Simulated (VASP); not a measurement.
# K2CuBr2F2 (P4/mmm) in VASP: reference runs

How does K2CuBr2F2 come out in PBE? The cell is run as given and disturbed.

All numbers are computed with VASP 6.6.1; they aren't measurements. Logs are shortened: lines on timing, memory, paths and dates and some standing lists are left out, and cuts for length are marked.

### Step 1. The crystal as given

Symmetry: P4/mmm, No. 123, tetragonal system. Conventional cell: a = 5.029 Å, b = 5.029 Å, c = 6.635 Å, α = 90.00°, β = 90.00°, γ = 90.00°. Around Br (site symmetry mmm) lie 2 Cu at 2.51 Å. Around Cu (site symmetry 4/mmm) lie 4 Br at 2.51 Å. Around K (site symmetry mmm) lie 4 F at 2.51 Å. F (site symmetry 4/mmm) is surrounded by 4 K at 2.51 Å. F (site symmetry 4/mmm) has 4 K at 2.51 Å as nearest neighbours.

The cell comes from a database or a generator and needn't be the stable form of this composition.

### Step 2. Single point, PBE

Input file INCAR:

```
  PREC = Accurate
  ENCUT = 520
  EDIFF = 1E-7
  ISMEAR = -1
  SIGMA = 0.05
  LREAL = F
  LASPH = T
  NELM = 60
  ALGO = Normal
  ISIF = 2
  LWAVE = F
  LCHARG = T
  GGA = PE
  LELF = T
  LVHAR = T
  NBANDS = 38
```

Input file KPOINTS:

```
regular mesh
0
Gamma
  5 5 4
```

Input file POSCAR:

```
K2CuBr2F2
1.0
    5.0293070000      0.0000000000      0.0000000000
    0.0000000000      5.0293070000      0.0000000000
    0.0000000000      0.0000000000      6.6348630000
Br Cu K F
2 1 2 2
Direct
    0.5000000000      0.0000000000      0.0000000000
    0.0000000000      0.5000000000      0.0000000000
    0.0000000000      0.0000000000      0.0000000000
    0.5000000000      0.0000000000      0.5000000000
    0.0000000000      0.5000000000      0.5000000000
    0.5000000000      0.5000000000      0.5000000000
    0.0000000000      0.0000000000      0.5000000000
```

Potentials or basis: VASP PAW PBE potentials, release 64 (Br, Cu, K_sv, F).

Command:

```sh
$ cat potpaw_PBE.64/Br/POTCAR potpaw_PBE.64/Cu/POTCAR potpaw_PBE.64/K_sv/POTCAR potpaw_PBE.64/F/POTCAR > POTCAR
$ mpirun -np 1 vasp_std > vasp.out
```

OUTCAR:

```text
PREC = Accurate
   ENCUT = 520
   EDIFF = 1E-7
   ISMEAR = -1
   LREAL = F
   LASPH = T
   NELM = 60
   ISIF = 2
   GGA = PE

 ion  position               nearest neighbor table
   1  0.500  0.000  0.000-   3 2.51   3 2.51
   2  0.000  0.500  0.000-   3 2.51   3 2.51
   3  0.000  0.000  0.000-   1 2.51   2 2.51   2 2.51   1 2.51
   4  0.500  0.000  0.500-   6 2.51   7 2.51   6 2.51   7 2.51   5 3.56   5 3.56   5 3.56   5 3.56

   5  0.000  0.500  0.500-   6 2.51   7 2.51   7 2.51   6 2.51   4 3.56   4 3.56   4 3.56   4 3.56

   6  0.500  0.500  0.500-   4 2.51   5 2.51   4 2.51   5 2.51
   7  0.000  0.000  0.500-   4 2.51   5 2.51   5 2.51   4 2.51

  LATTYP: Found a simple tetragonal cell.
 ALAT       =     5.0293070000
 C/A-ratio  =     1.3192400066

  Lattice vectors:

 A1 = (   5.0293070000,   0.0000000000,   0.0000000000)
 A2 = (   0.0000000000,   5.0293070000,   0.0000000000)
 A3 = (   0.0000000000,   0.0000000000,   6.6348630000)

Analysis of symmetry for initial positions (statically):
=====================================================================
 Subroutine PRICEL returns:
 Original cell was already a primitive cell.

 Routine SETGRP: Setting up the symmetry group for a
 simple tetragonal supercell.

 Subroutine GETGRP returns: Found 16 space group operations
 (whereof 16 operations were pure point group operations)
 out of a pool of 16 trial point group operations.

The static configuration has the point symmetry D_4h.

Analysis of symmetry for dynamics (positions and initial velocities):
=====================================================================
 Subroutine PRICEL returns:
 Original cell was already a primitive cell.

 Routine SETGRP: Setting up the symmetry group for a
 simple tetragonal supercell.

 Subroutine GETGRP returns: Found 16 space group operations
 (whereof 16 operations were pure point group operations)
 out of a pool of 16 trial point group operations.

The dynamic configuration has the point symmetry D_4h.

 Subroutine INISYM returns: Found 16 space group operations
 (whereof 16 operations are pure point group operations),
 and found     1 'primitive' translations

[... 97 lines left out ...]
   EDIFF  = 0.1E-06   stopping-criterion for ELM
   LREAL  =      F    real-space projection
   EDIFFG = 0.1E-05   stopping-criterion for IOM
   NSW    =      0    number of steps for IOM
   IBRION =     -1    ionic relax: 0-MD 1-quasi-New 2-CG
   NFREE  =      0    steps in history (QN), initial steepest desc. (CG)
   ISIF   =      2    stress and relaxation
   ISYM   =      2    0-nonsym 1-usesym 2-fastsym
   POTIM  = 0.5000    time-step for ionic-motion
   TEBEG  =    0.0;   TEEND  =   0.0 temperature during run
   PSTRESS=    0.0 pullay stress
   NELECT =      57.0000    total number of electrons
   NUPDOWN=      -1.0000    fix difference up-down
   EMIN   =  10.00;   EMAX   =-10.00  energy-range for DOS
   EFERMI =   0.00;   METHOD = LEGACY
   ISMEAR =    -1;   SIGMA  =   0.05  broadening in eV -4-tet -1-fermi 0-gaus
   EFERMI_NEDOS =   21; number of points for ismear=-14 and -15
   IALGO  =     38    algorithm
   IMIX   =      4    mixing-type and parameters
     AMIX     =   0.40;   BMIX     =  1.00
     AMIX_MAG =   1.60;   BMIX_MAG =  1.00
  volume/ion in A,a.u.               =      23.97       161.79
  Fermi-wavevector in a.u.,A,eV,Ry     =   1.142222  2.158486 17.751115  1.304670
  Thomas-Fermi vector in A             =   2.278920
   LORBIT       =      0    0 simple, 1 ext, 2 COOP (PROOUT), +10 PAW based schemes
   GGA     = PE    functional components
   LHFCALC =     F    Hartree Fock is set to
   AEXX    =    0.0000 exact exchange contribution
   IVDW    =     0    specifies the selected vdW correction
   LEPSILON=     F    determine dielectric tensor
   LRPA    =     F    only Hartree local field effects (RPA)
 non-spin polarized calculation
  energy-cutoff  :      520.00
  volume of cell :      167.82
 maximum number of plane-waves:      4565
 NGX is ok and might be reduce to    40
   NGX = 19   NGY = 19   NGZ = 25

 number of electron      56.9999996 magnetization

 Free energy of the ion-electron system (eV)
  ---------------------------------------------------
  ext. energy  EPLUGINS =         0.00000000
  ---------------------------------------------------
  free energy    TOTEN  =       -23.23374691 eV

  energy without entropy =      -23.17962407  energy(sigma->0) =      -23.20668549

 E-fermi :  -1.3085     XC(G=0):  -8.1727

 val. band max:       -1.3092452992   @ k =   0.4000   0.4000   0.2500
 cond. band min:      -1.3051418127   @ k =   0.4000   0.4000   0.0000
 fundamental gap:      0.0041034866
 Fermi energy:        -1.3084615267

 k-point     1 :       0.0000    0.0000    0.0000
  band No.  band energies     occupation
      1     -27.6341      2.00000
      2     -27.5120      2.00000
      3     -20.3805      2.00000
      4     -20.1379      2.00000
      5     -15.4554      2.00000
      6     -14.7352      2.00000
[... 727 lines left out ...]
     37       8.6593      0.00000
     38       8.7753      0.00000

------------------------ aborting loop because EDIFF is reached ----------------------------------------

  FORCE on cell =-STRESS in cart. coord.  units (eV):
  Direction    XX          YY          ZZ          XY          YZ          ZX
  --------------------------------------------------------------------------------------
  -------------------------------------------------------------------------------------
  Total        0.8224275      0.8224275      1.5408236      0.0000000      0.0000000      0.0000000
  in kB        7.8516323      7.8516323     14.7100872      0.0000000      0.0000000      0.0000000
  external PRESSURE =      10.1377840 kB  Pullay stress =       0.0000000 kB

 VOLUME and BASIS-vectors are now :
 -----------------------------------------------------------------------------
  energy-cutoff  :      520.00
  volume of cell :      167.82
      direct lattice vectors                 reciprocal lattice vectors
     5.029307000  0.000000000  0.000000000     0.198834551  0.000000000  0.000000000
     0.000000000  5.029307000  0.000000000     0.000000000  0.198834551  0.000000000
     0.000000000  0.000000000  6.634863000     0.000000000  0.000000000  0.150719013

 POSITION                                       TOTAL-FORCE (eV/Angst)
 -----------------------------------------------------------------------------------
      2.51465      0.00000      0.00000         0.000000      0.000000      0.000000
      0.00000      2.51465      0.00000         0.000000      0.000000      0.000000
      0.00000      0.00000      0.00000         0.000000      0.000000      0.000000
      2.51465      0.00000      3.31743         0.000000      0.000000      0.000000
      0.00000      2.51465      3.31743         0.000000      0.000000      0.000000
      2.51465      2.51465      3.31743         0.000000      0.000000      0.000000
      0.00000      0.00000      3.31743         0.000000      0.000000      0.000000
 -----------------------------------------------------------------------------------
    total drift:                               -0.000000      0.000000     -0.000000

  FREE ENERGIE OF THE ION-ELECTRON SYSTEM (eV)
  ---------------------------------------------------
  free  energy   TOTEN  =       -23.2337469105 eV

  energy  without entropy=      -23.1796240663  energy(sigma->0) =      -23.20668549
```

OSZICAR:

```text
N       E                     dE             d eps       ncg     rms          rms(c)
DAV:   1     0.615468817502E+03    0.61547E+03   -0.25509E+04  1368   0.147E+03
DAV:   2     0.554031014829E+02   -0.56007E+03   -0.52534E+03  1490   0.403E+02
DAV:   3    -0.241189201374E+02   -0.79522E+02   -0.78417E+02  1786   0.157E+02
DAV:   4    -0.297711150395E+02   -0.56522E+01   -0.56324E+01  2186   0.368E+01
[... 15 lines left out ...]
DAV:  20    -0.232337487385E+02    0.10448E-07   -0.20714E-06  2008   0.913E-03    0.176E-02
DAV:  21    -0.232337475444E+02    0.11941E-05   -0.26954E-06  1850   0.111E-02    0.981E-03
DAV:  22    -0.232337470420E+02    0.50242E-06   -0.28777E-07  1308   0.397E-03    0.437E-03
DAV:  23    -0.232337468980E+02    0.14401E-06   -0.10731E-07  1144   0.296E-03    0.778E-04
DAV:  24    -0.232337469105E+02   -0.12540E-07   -0.19081E-08   930   0.962E-04
   1 F= -.23233747E+02 E0= -.23206685E+02  d E =-.541228E-01
```

stdout:

```text
POSCAR found type information on POSCAR BrCuK F
 POSCAR found :  4 types and       7 ions
 scaLAPACK will be used
 LDA part: xc-table for (Slater+PW92), standard interpolation
 POSCAR, INCAR and KPOINTS ok, starting setup
 FFT: planning ... GRIDC
 FFT: planning ... GRID_SOFT
 FFT: planning ... GRID
 WAVECAR not read
 entering main loop
```

It took 4.2 min on 1 thread of AMD EPYC 7R43 (Zen 3), shared host; peak memory 0.29 GiB.

Results:

| Item | Value |
| --- | --- |
| Free energy | -23.2337 eV |
| Pressure | 1.0 GPa |
| Band gap on the k mesh | none (metal or under the smearing width) |

Caveat: an odd number of electrons without spin polarisation forces a metal; a magnetic or distorted state may lie lower; the run has no spin polarisation; semilocal functionals often make such compounds metallic where correlation or magnetic order opens a gap, which also shifts bond lengths. With open d or f shells a metallic result of PBE can be an artefact of self-interaction; +U or a hybrid may open a gap.

### Step 3. Single point, PBE (atoms moved at random, drawn with an rms of 0.05 Å)

Input file INCAR:

```
  ALGO = Normal
  EDIFF = 1E-7
  ENCUT = 520
  GGA = PE
  ISIF = 2
  ISMEAR = -1
  LASPH = T
  LCHARG = T
  LELF = T
  LREAL = F
  LVHAR = T
  LWAVE = F
  NBANDS = 38
  NELM = 60
  PREC = Accurate
  SIGMA = 0.05
```

Input file KPOINTS:

```
k-points
0
Gamma
  5 5 4
```

Input file POSCAR:

```
K2CuBr2F2
1.0
    5.0293070000      0.0000000000      0.0000000000
    0.0000000000      5.0293070000      0.0000000000
    0.0000000000      0.0000000000      6.6348630000
Br Cu K F
2 1 2 2
Direct
    0.5012890000      0.0132910000     -0.0067450000
   -0.0042340000      0.5128210000      0.0038740000
    0.0023620000      0.0012080000      0.0047110000
    0.4928900000      0.0068110000      0.5016320000
   -0.0079600000      0.5071560000      0.4983830000
    0.4923310000      0.5070640000      0.5047640000
   -0.0008190000     -0.0029970000      0.4906150000
```

Potentials or basis: VASP PAW PBE potentials, release 64 (Br, Cu, K_sv, F).

Command:

```sh
$ cat potpaw_PBE.64/Br/POTCAR potpaw_PBE.64/Cu/POTCAR potpaw_PBE.64/K_sv/POTCAR potpaw_PBE.64/F/POTCAR > POTCAR
$ mpirun -np 1 vasp_std > vasp.out
```

Run time: 10 min. Hardware: 1 thread of AMD EPYC 7R43 (Zen 3), shared host; peak memory 0.43 GiB.

The run converged. Its results:

```
Free energy            : -23.2227 eV
Pressure               : 1.1 GPa
Largest force          : 0.268 eV/Å
Band gap on the k mesh : none (metal or under the smearing width)
```

Forces in eV/Å, atoms in the order of the input:
```
Br  -0.006  0.030  0.082
Br   0.007 -0.188 -0.056
Cu  -0.002  0.147  0.079
K    0.116  0.001 -0.071
K    0.005 -0.192  0.057
F    0.002 -0.017  0.002
F   -0.122  0.219 -0.094
```

Stress tensor (GPa, compression positive):
```
0.76 0.01 0.01
0.01 0.93 0.00
0.01 0.00 1.50
```

Levels at points of the mesh, in eV from the Fermi level:
```tsv
k point	band 25	band 26	band 27	band 28	band 29	band 30	band 31	band 32	band 33	band 34
(0.00, 0.00, 0.00)	-0.31	-0.31	-0.22	-0.10	-0.10	1.87	6.07	7.78	7.80	8.05
(0.00, 0.00, 0.50)	-0.31	-0.31	-0.28	-0.11	-0.11	2.14	6.89	7.22	9.00	9.06
```

Caveat: an odd number of electrons without spin polarisation forces a metal; a magnetic or distorted state may lie lower; the run has no spin polarisation; semilocal functionals often make such compounds metallic where correlation or magnetic order opens a gap, which also shifts bond lengths.
